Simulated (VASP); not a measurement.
# TaO2 (P4_2/mnm) in VASP: notebook

TaO2 is run at these levels: PBEsol; tasks: single point.

Everything below comes from runs of VASP 6.6.1. Logs are shortened: lines on timing, memory, paths and dates and some standing lists are left out, and cuts for length are marked.

## Step 1: The cell of the first run

The structure is tetragonal, space group P4_2/mnm (No. 136). The conventional cell has a = 4.951 Å, b = 4.951 Å, c = 2.851 Å, α = 90.00°, β = 90.00°, γ = 90.00°. Ta (site symmetry mmm) has 6 O at 2.01 to 2.07 Å within 2.7 Å. Within 2.7 Å of O (site symmetry m2m) lie 3 Ta at 2.01 to 2.07 Å.

## Step 2: Single point, PBEsol

Contents of INCAR:

```
SYSTEM = TaO2
PREC = Accurate
ENCUT = 520
EDIFF = 1E-6
ISMEAR = 0
SIGMA = 0.1
LREAL = .FALSE.
LASPH = .TRUE.
NELM = 60
ALGO = Normal
ISIF = 2
LWAVE = .FALSE.
LCHARG = .FALSE.
GGA = PS
NBANDS = 32
```

Contents of KPOINTS:

```
regular mesh
0
G
  8 8 12
  0 0 0
```

Contents of POSCAR:

```
TaO2
1.0
    4.9509447791      0.0000000000      0.0000000000
    0.0000000000      4.9509447791      0.0000000000
    0.0000000000      0.0000000000      2.8508241367
Ta O
2 4
Direct
    0.0000000000      0.0000000000      0.5000000000
    0.5000000000      0.5000000000      0.0000000000
    0.7134360097      0.2865639903      0.5000000000
    0.2865639903      0.7134360097      0.5000000000
    0.2134360097      0.2134360097      0.0000000000
    0.7865639903      0.7865639903      0.0000000000
```

Potentials or basis: VASP PAW PBE potentials, release 64 (Ta_pv, O).

Command:

```
$ cat potpaw_PBE.64/Ta_pv/POTCAR potpaw_PBE.64/O/POTCAR > POTCAR
$ mpirun -np 1 vasp_std > vasp.out
```

OUTCAR:

```text
SYSTEM = TaO2
   PREC = Accurate
   ENCUT = 520
   EDIFF = 1E-6
   ISMEAR = 0
   LREAL = .FALSE.
   LASPH = .TRUE.
   NELM = 60
   ISIF = 2
   GGA = PS

 ion  position               nearest neighbor table
   1  0.000  0.000  0.500-   3 2.01   4 2.01   5 2.07   6 2.07   5 2.07   6 2.07
   2  0.500  0.500  0.000-   5 2.01   6 2.01   3 2.07   4 2.07   3 2.07   4 2.07
   3  0.713  0.287  0.500-   1 2.01   2 2.07   2 2.07
   4  0.287  0.713  0.500-   1 2.01   2 2.07   2 2.07
   5  0.213  0.213  0.000-   2 2.01   1 2.07   1 2.07
   6  0.787  0.787  0.000-   2 2.01   1 2.07   1 2.07

  LATTYP: Found a simple tetragonal cell.
 ALAT       =     4.9509447791
 C/A-ratio  =     0.5758141656

  Lattice vectors:

 A1 = (   4.9509447791,   0.0000000000,   0.0000000000)
 A2 = (   0.0000000000,   4.9509447791,   0.0000000000)
 A3 = (   0.0000000000,   0.0000000000,   2.8508241367)

Analysis of symmetry for initial positions (statically):
=====================================================================
 Subroutine PRICEL returns:
 Original cell was already a primitive cell.

 Routine SETGRP: Setting up the symmetry group for a
 simple tetragonal supercell.

 Subroutine GETGRP returns: Found 16 space group operations
 (whereof  8 operations were pure point group operations)
 out of a pool of 16 trial point group operations.

The static configuration has the point symmetry D_2h.
 The point group associated with its full space group is D_4h.

Analysis of symmetry for dynamics (positions and initial velocities):
=====================================================================
 Subroutine PRICEL returns:
 Original cell was already a primitive cell.

 Routine SETGRP: Setting up the symmetry group for a
 simple tetragonal supercell.

 Subroutine GETGRP returns: Found 16 space group operations
 (whereof  8 operations were pure point group operations)
 out of a pool of 16 trial point group operations.

The dynamic configuration has the point symmetry D_2h.
 The point group associated with its full space group is D_4h.

 Subroutine INISYM returns: Found 16 space group operations
 (whereof  8 operations are pure point group operations),
 and found     1 'primitive' translations

----------------------------------------------------------------------------------------

                                     Primitive cell

  volume of cell :      69.8790

  direct lattice vectors                    reciprocal lattice vectors
     4.950944779  0.000000000  0.000000000     0.201981651  0.000000000  0.000000000
     0.000000000  4.950944779  0.000000000     0.000000000  0.201981651  0.000000000
     0.000000000  0.000000000  2.850824137     0.000000000  0.000000000  0.350775759

  length of vectors
     4.950944779  4.950944779  2.850824137     0.201981651  0.201981651  0.350775759

  position of ions in fractional coordinates (direct lattice)
     0.000000000  0.000000000  0.500000000
     0.500000000  0.500000000  0.000000000
     0.713436010  0.286563990  0.500000000
     0.286563990  0.713436010  0.500000000
     0.213436010  0.213436010  0.000000000
     0.786563990  0.786563990  0.000000000

  ion indices of the primitive-cell ions
   primitive index   ion index
                 1           1
                 2           2
                 3           3
                 4           4
                 5           5
                 6           6

----------------------------------------------------------------------------------------

 KPOINTS: regular mesh

Automatic generation of k-mesh.
 Grid dimensions read from file:
 generate k-points for:    8    8   12

 Generating k-lattice:

  Cartesian coordinates                     Fractional coordinates (reciprocal lattice)
     0.025247706  0.000000000  0.000000000     0.125000000  0.000000000  0.000000000
     0.000000000  0.025247706  0.000000000     0.000000000  0.125000000  0.000000000
     0.000000000  0.000000000  0.029231313     0.000000000  0.000000000  0.083333333

  Length of vectors
     0.025247706  0.025247706  0.029231313

  Shift w.r.t. Gamma in fractional coordinates (k-lattice)
     0.000000000  0.000000000  0.000000000

 Subroutine IBZKPT returns following result:
 ===========================================

 Found    105 irreducible k-points:

 Following reciprocal coordinates:
            Coordinates               Weight
  0.000000  0.000000  0.000000      1.000000
  0.125000  0.000000  0.000000      4.000000
  0.250000  0.000000  0.000000      4.000000
  0.375000  0.000000  0.000000      4.000000
  0.500000  0.000000  0.000000      2.000000
  0.125000  0.125000  0.000000      4.000000
[... 16 lines left out ...]
  0.375000  0.125000  0.083333     16.000000
  0.500000  0.125000  0.083333      8.000000
 [... further k-points ...]
   k-points           NKPTS =    105   k-points in BZ     NKDIM =    105   number of bands    NBANDS=     32
   number of dos      NEDOS =    301   number of ions     NIONS =      6
   total plane-waves  NPLWV =  38400
   dimension x,y,z NGX =    40 NGY =   40 NGZ =   24
   dimension x,y,z NGXF=    80 NGYF=   80 NGZF=   48
   ions per type =               2   4
   NGX,Y,Z   is equivalent  to a cutoff of  13.43, 13.43, 14.00 a.u.
   NGXF,Y,Z  is equivalent  to a cutoff of  26.86, 26.86, 27.99 a.u.
 SYSTEM =  TaO2
   PREC   = accura    normal or accurate (medium, high low for compatibility)
   ISTART =      0    job   : 0-new  1-cont  2-samecut
   ICHARG =      2    charge: 1-file 2-atom 10-const
   ISPIN  =      1    spin polarized calculation?
   LNONCOLLINEAR =      F non collinear calculations
   LSORBIT =      F    spin-orbit coupling
   LASPH  =      T    aspherical Exc in radial PAW
   ENCUT  =  520.0 eV  38.22 Ry    6.18 a.u.   9.21  9.21  5.30*2*pi/ulx,y,z
   NELM   =     60;   NELMIN=  2; NELMDL= -5     # of ELM steps
   EDIFF  = 0.1E-05   stopping-criterion for ELM
   LREAL  =      F    real-space projection
   EDIFFG = 0.1E-04   stopping-criterion for IOM
   NSW    =      0    number of steps for IOM
   IBRION =     -1    ionic relax: 0-MD 1-quasi-New 2-CG
   NFREE  =      0    steps in history (QN), initial steepest desc. (CG)
   ISIF   =      2    stress and relaxation
   ISYM   =      2    0-nonsym 1-usesym 2-fastsym
   POTIM  = 0.5000    time-step for ionic-motion
   TEBEG  =    0.0;   TEEND  =   0.0 temperature during run
   PSTRESS=    0.0 pullay stress
   NELECT =      46.0000    total number of electrons
   NUPDOWN=      -1.0000    fix difference up-down
   EMIN   =  10.00;   EMAX   =-10.00  energy-range for DOS
   EFERMI =   0.00;   METHOD = LEGACY
   ISMEAR =     0;   SIGMA  =   0.10  broadening in eV -4-tet -1-fermi 0-gaus
   EFERMI_NEDOS =   21; number of points for ismear=-14 and -15
   IALGO  =     38    algorithm
   IMIX   =      4    mixing-type and parameters
     AMIX     =   0.40;   BMIX     =  1.00
     AMIX_MAG =   1.60;   BMIX_MAG =  1.00
  volume/ion in A,a.u.               =      11.65        78.59
  Fermi-wavevector in a.u.,A,eV,Ry     =   1.424116  2.691188 27.594047  2.028105
  Thomas-Fermi vector in A             =   2.544641
   LORBIT       =      0    0 simple, 1 ext, 2 COOP (PROOUT), +10 PAW based schemes
   GGA     = PS    functional components
   LHFCALC =     F    Hartree Fock is set to
   AEXX    =    0.0000 exact exchange contribution
   IVDW    =     0    specifies the selected vdW correction
   LEPSILON=     F    determine dielectric tensor
   LRPA    =     F    only Hartree local field effects (RPA)
 non-spin polarized calculation
 Gauss-broadening in eV      SIGMA  =   0.10
  energy-cutoff  :      520.00
  volume of cell :       69.88
 maximum number of plane-waves:      1914
 NGX is ok and might be reduce to    40
   NGX = 19   NGY = 19   NGZ = 11

 number of electron      45.9999987 magnetization

 Free energy of the ion-electron system (eV)
  ---------------------------------------------------
  ext. energy  EPLUGINS =         0.00000000
  ---------------------------------------------------
  free energy    TOTEN  =       -61.76220865 eV

  energy without entropy =      -61.74589082  energy(sigma->0) =      -61.75404974

 E-fermi :   5.6030     XC(G=0): -11.7262

 val. band max:        5.5993975085   @ k =   0.5000   0.2500   0.4167
 cond. band min:       5.6118552975   @ k =   0.5000   0.1250   0.1667
 fundamental gap:      0.0124577889
 Fermi energy:         5.6030406380

 k-point     1 :       0.0000    0.0000    0.0000
  band No.  band energies     occupation
      1     -30.8419      2.00000
      2     -30.8419      2.00000
      3     -30.5311      2.00000
      4     -30.5311      2.00000
      5     -30.1607      2.00000
      6     -30.1303      2.00000
[... 24 lines left out ...]
     31      11.9323      0.00000
     32      11.9323      0.00000

 k-point     2 :       0.1250    0.0000    0.0000
  band No.  band energies     occupation
      1     -30.8379      2.00000
      2     -30.8376      2.00000
      3     -30.5360      2.00000
      4     -30.5358      2.00000
      5     -30.1595      2.00000
      6     -30.1315      2.00000
[... 24 lines left out ...]
     31      11.8232      0.00000
     32      11.8388      0.00000

 k-point     3 :       0.2500    0.0000    0.0000
  band No.  band energies     occupation
      1     -30.8276      2.00000
      2     -30.8269      2.00000
      3     -30.5485      2.00000
      4     -30.5478      2.00000
      5     -30.1562      2.00000
      6     -30.1348      2.00000
[... 24 lines left out ...]
     31      11.5485      0.00000
     32      11.5934      0.00000

 k-point     4 :       0.3750    0.0000    0.0000
  band No.  band energies     occupation
      1     -30.8160      2.00000
      2     -30.8153      2.00000
      3     -30.5618      2.00000
      4     -30.5610      2.00000
      5     -30.1513      2.00000
      6     -30.1397      2.00000
[... 654 lines left out ...]
     31      11.1477      0.00000
     32      11.7085      0.00000

 k-point    23 :       0.3750    0.1250    0.0833
  band No.  band energies     occupation
      1     -30.8220      2.00000
      2     -30.8049      2.00000
      3     -30.5536      2.00000
      4     -30.5347      2.00000
      5     -30.2203      2.00000
      6     -30.2102      2.00000
[... 24 lines left out ...]
     31      10.9159      0.00000
     32      11.3980      0.00000

 k-point    24 :       0.5000    0.1250    0.0833
  band No.  band energies     occupation
      1     -30.8108      2.00000
      2     -30.8108      2.00000
      3     -30.5474      2.00000
      4     -30.5474      2.00000
      5     -30.2151      2.00000
      6     -30.2151      2.00000
[... 24 lines left out ...]
     31      11.0511      0.00000
     32      11.0511      0.00000

 [... further k-points ...]

------------------------ aborting loop because EDIFF is reached ----------------------------------------

  FORCE on cell =-STRESS in cart. coord.  units (eV):
  Direction    XX          YY          ZZ          XY          YZ          ZX
  --------------------------------------------------------------------------------------
  -------------------------------------------------------------------------------------
  Total        0.3126911      0.3126911      0.3928513     -0.0000000      0.0000000      0.0000000
  in kB        7.1693452      7.1693452      9.0072501     -0.0000000      0.0000000      0.0000000
  external PRESSURE =       7.7819801 kB  Pullay stress =       0.0000000 kB

 VOLUME and BASIS-vectors are now :
 -----------------------------------------------------------------------------
  energy-cutoff  :      520.00
  volume of cell :       69.88
      direct lattice vectors                 reciprocal lattice vectors
     4.950944779  0.000000000  0.000000000     0.201981651  0.000000000  0.000000000
     0.000000000  4.950944779  0.000000000     0.000000000  0.201981651  0.000000000
     0.000000000  0.000000000  2.850824137     0.000000000  0.000000000  0.350775759

 POSITION                                       TOTAL-FORCE (eV/Angst)
 -----------------------------------------------------------------------------------
      0.00000      0.00000      1.42541         0.000000      0.000000     -0.000000
      2.47547      2.47547      0.00000         0.000000      0.000000     -0.000000
      3.53218      1.41876      1.42541        -0.001341      0.001341     -0.000000
      1.41876      3.53218      1.42541         0.001341     -0.001341     -0.000000
      1.05671      1.05671      0.00000        -0.001341     -0.001341      0.000000
      3.89423      3.89423      0.00000         0.001341      0.001341     -0.000000
 -----------------------------------------------------------------------------------
    total drift:                                0.000000     -0.000000      0.000000

  FREE ENERGIE OF THE ION-ELECTRON SYSTEM (eV)
  ---------------------------------------------------
  free  energy   TOTEN  =       -61.7622086522 eV

  energy  without entropy=      -61.7458908198  energy(sigma->0) =      -61.75404974
```

Wall time 2.1 min (1 thread of Intel Xeon 6975P-C (Granite Rapids), shared host); peak memory 0.32 GiB.

Results:

* Free energy: -61.7622 eV
* Pressure: 0.8 GPa
* Band gap on the k mesh: zero (bands 23 and 24 overlap by 2.76 eV)

Stress tensor (GPa, compression positive):
```
0.72 0.00 0.00
0.00 0.72 0.00
0.00 0.00 0.90
```

Caveat: the PAW data sets were made with another functional, which shifts forces and pressure a little; spin-orbit coupling is left out, which moves the levels of the heavy elements.

## Step 3: Single point, PBEsol (12.00 Å³/atom)

This run uses another cell than the first one, of 12.00 Å³/atom.

Contents of INCAR:

```
PREC = Accurate
ENCUT = 520
EDIFF = 1E-7
ISMEAR = 0
SIGMA = 0.1
LREAL = F
LASPH = T
NELM = 60
ALGO = Normal
ISIF = 2
LWAVE = F
LCHARG = F
GGA = PS
NBANDS = 32
```

Contents of KPOINTS:

```
Automatic mesh
0
Gamma
  8 8 12
```

Contents of POSCAR:

```
TaO2
1.0
    4.9967408953      0.0000000000      0.0000000000
    0.0000000000      4.9967408953      0.0000000000
    0.0000000000      0.0000000000      2.8827710832
Ta O
2 4
Direct
    0.0000000000      0.0000000000      0.5000000000
    0.5000000000      0.5000000000      0.0000000000
    0.7125683134      0.2874316866      0.5000000000
    0.2874316866      0.7125683134      0.5000000000
    0.2125683134      0.2125683134      0.0000000000
    0.7874316866      0.7874316866      0.0000000000
```

Potentials or basis: VASP PAW PBE potentials, release 64 (Ta_pv, O).

Command:

```
$ cat potpaw_PBE.64/Ta_pv/POTCAR potpaw_PBE.64/O/POTCAR > POTCAR
$ mpirun -np 1 vasp_std > vasp.out
```

OUTCAR:

```text
PREC = Accurate
   ENCUT = 520
   EDIFF = 1E-7
   ISMEAR = 0
   LREAL = F
   LASPH = T
   NELM = 60
   ISIF = 2
   GGA = PS

 ion  position               nearest neighbor table
   1  0.000  0.000  0.500-   3 2.03   4 2.03   5 2.08   6 2.08   5 2.08   6 2.08
   2  0.500  0.500  0.000-   5 2.03   6 2.03   3 2.08   4 2.08   3 2.08   4 2.08
   3  0.713  0.287  0.500-   1 2.03   2 2.08   2 2.08
   4  0.287  0.713  0.500-   1 2.03   2 2.08   2 2.08
   5  0.213  0.213  0.000-   2 2.03   1 2.08   1 2.08
   6  0.787  0.787  0.000-   2 2.03   1 2.08   1 2.08

  LATTYP: Found a simple tetragonal cell.
[... 1048 lines left out ...]
  -------------------------------------------------------------------------------------
  Total       -3.1259339     -3.1259339     -3.0197243      0.0000000      0.0000000      0.0000000
  in kB      -69.5835468    -69.5835468    -67.2193119      0.0000000      0.0000000      0.0000000
  external PRESSURE =     -68.7954685 kB  Pullay stress =       0.0000000 kB

 VOLUME and BASIS-vectors are now :
 -----------------------------------------------------------------------------
  energy-cutoff  :      520.00
  volume of cell :       71.98
      direct lattice vectors                 reciprocal lattice vectors
     4.996740895  0.000000000  0.000000000     0.200130449  0.000000000  0.000000000
     0.000000000  4.996740895  0.000000000     0.000000000  0.200130449  0.000000000
     0.000000000  0.000000000  2.882771083     0.000000000  0.000000000  0.346888453

 POSITION                                       TOTAL-FORCE (eV/Angst)
 -----------------------------------------------------------------------------------
      0.00000      0.00000      1.44139         0.000000      0.000000      0.000000
      2.49837      2.49837      0.00000         0.000000      0.000000      0.000000
      3.56052      1.43622      1.44139         0.000784     -0.000784     -0.000000
      1.43622      3.56052      1.44139        -0.000784      0.000784      0.000000
      1.06215      1.06215      0.00000         0.000784      0.000784      0.000000
      3.93459      3.93459      0.00000        -0.000784     -0.000784     -0.000000
 -----------------------------------------------------------------------------------
    total drift:                               -0.000000      0.000000     -0.000000

  FREE ENERGIE OF THE ION-ELECTRON SYSTEM (eV)
  ---------------------------------------------------
  free  energy   TOTEN  =       -61.7240296036 eV

  energy  without entropy=      -61.7076583639  energy(sigma->0) =      -61.71584398
```

OSZICAR:

```text
N       E                     dE             d eps       ncg     rms          rms(c)
DAV:   1     0.406802025633E+03    0.40680E+03   -0.25927E+04  6720   0.147E+03
DAV:   2    -0.446812901732E+02   -0.45148E+03   -0.43442E+03  8120   0.419E+02
DAV:   3    -0.704430739274E+02   -0.25762E+02   -0.25483E+02  8320   0.996E+01
DAV:   4    -0.707783555153E+02   -0.33528E+00   -0.33456E+00  8144   0.121E+01
DAV:   5    -0.707838705574E+02   -0.55150E-02   -0.55127E-02  8552   0.131E+00    0.380E+01
DAV:   6    -0.621021756926E+02    0.86817E+01   -0.41450E+01  7896   0.398E+01    0.156E+01
DAV:   7    -0.618249536513E+02    0.27722E+00   -0.23530E+00  7736   0.937E+00    0.107E+01
DAV:   8    -0.617376381890E+02    0.87315E-01   -0.40975E-01  8280   0.506E+00    0.253E+00
DAV:   9    -0.617247571149E+02    0.12881E-01   -0.29419E-02  7888   0.133E+00    0.226E-01
DAV:  10    -0.617240586990E+02    0.69842E-03   -0.70074E-03  8400   0.560E-01    0.691E-02
DAV:  11    -0.617240118118E+02    0.46887E-04   -0.42454E-04  7728   0.131E-01    0.183E-02
DAV:  12    -0.617240281636E+02   -0.16352E-04   -0.19121E-05  8408   0.274E-02    0.561E-03
DAV:  13    -0.617240295700E+02   -0.14064E-05   -0.15418E-06  8432   0.782E-03    0.412E-03
DAV:  14    -0.617240296036E+02   -0.33642E-07   -0.26643E-07  6704   0.348E-03
   1 F= -.61724030E+02 E0= -.61715844E+02  d E =-.163712E-01
```

stdout:

```text
POSCAR found type information on POSCAR TaO
 POSCAR found :  2 types and       6 ions
 scaLAPACK will be used
 -----------------------------------------------------------------------------
|                                                                             |
|                                                                             |
|     You enforced a specific xc type in the INCAR file but a different       |
|     I HOPE YOU KNOW WHAT YOU ARE DOING!                                     |
|                                                                             |
 -----------------------------------------------------------------------------

 LDA part: xc-table for (Slater+PW92), standard interpolation
 POSCAR, INCAR and KPOINTS ok, starting setup
 FFT: planning ... GRIDC
 FFT: planning ... GRID_SOFT
 FFT: planning ... GRID
 WAVECAR not read
 entering main loop
```

It took 2.5 min on 1 thread of Intel Xeon 6975P-C (Granite Rapids), shared host; peak memory 0.32 GiB.

What came out:

```yaml
Free_energy: -61.7240 eV
Pressure: -6.9 GPa
Band_gap_on_the_k_mesh: zero (bands 23 and 24 overlap by 2.64 eV)
```

Levels at points of the mesh, in eV from the Fermi level:
```tsv
k point	band 19	band 20	band 21	band 22	band 23	band 24	band 25	band 26	band 27	band 28
(0.00, 0.00, 0.00)	-3.93	-3.93	-3.67	-3.17	-1.68	-1.31	0.44	1.64	1.64	2.74
(0.50, 0.00, 0.00)	-4.37	-4.37	-3.87	-3.87	-0.73	-0.73	2.20	2.20	2.39	2.39
(0.50, 0.50, 0.00)	-4.66	-4.66	-4.01	-4.01	-1.53	-1.53	1.70	1.70	2.58	2.58
(0.00, 0.00, 0.50)	-5.34	-5.34	-4.40	-4.40	1.11	1.11	1.48	1.48	4.06	4.06
(0.50, 0.00, 0.50)	-5.05	-5.05	-4.21	-4.21	-0.55	-0.55	2.10	2.10	4.06	4.06
(0.50, 0.50, 0.50)	-4.55	-4.55	-3.83	-3.83	0.64	0.64	1.01	1.01	4.08	4.08
```

Caveat: the cell stands under tension; the PAW data sets were made with another functional, which shifts forces and pressure a little; spin-orbit coupling is left out, which moves the levels of the heavy elements.
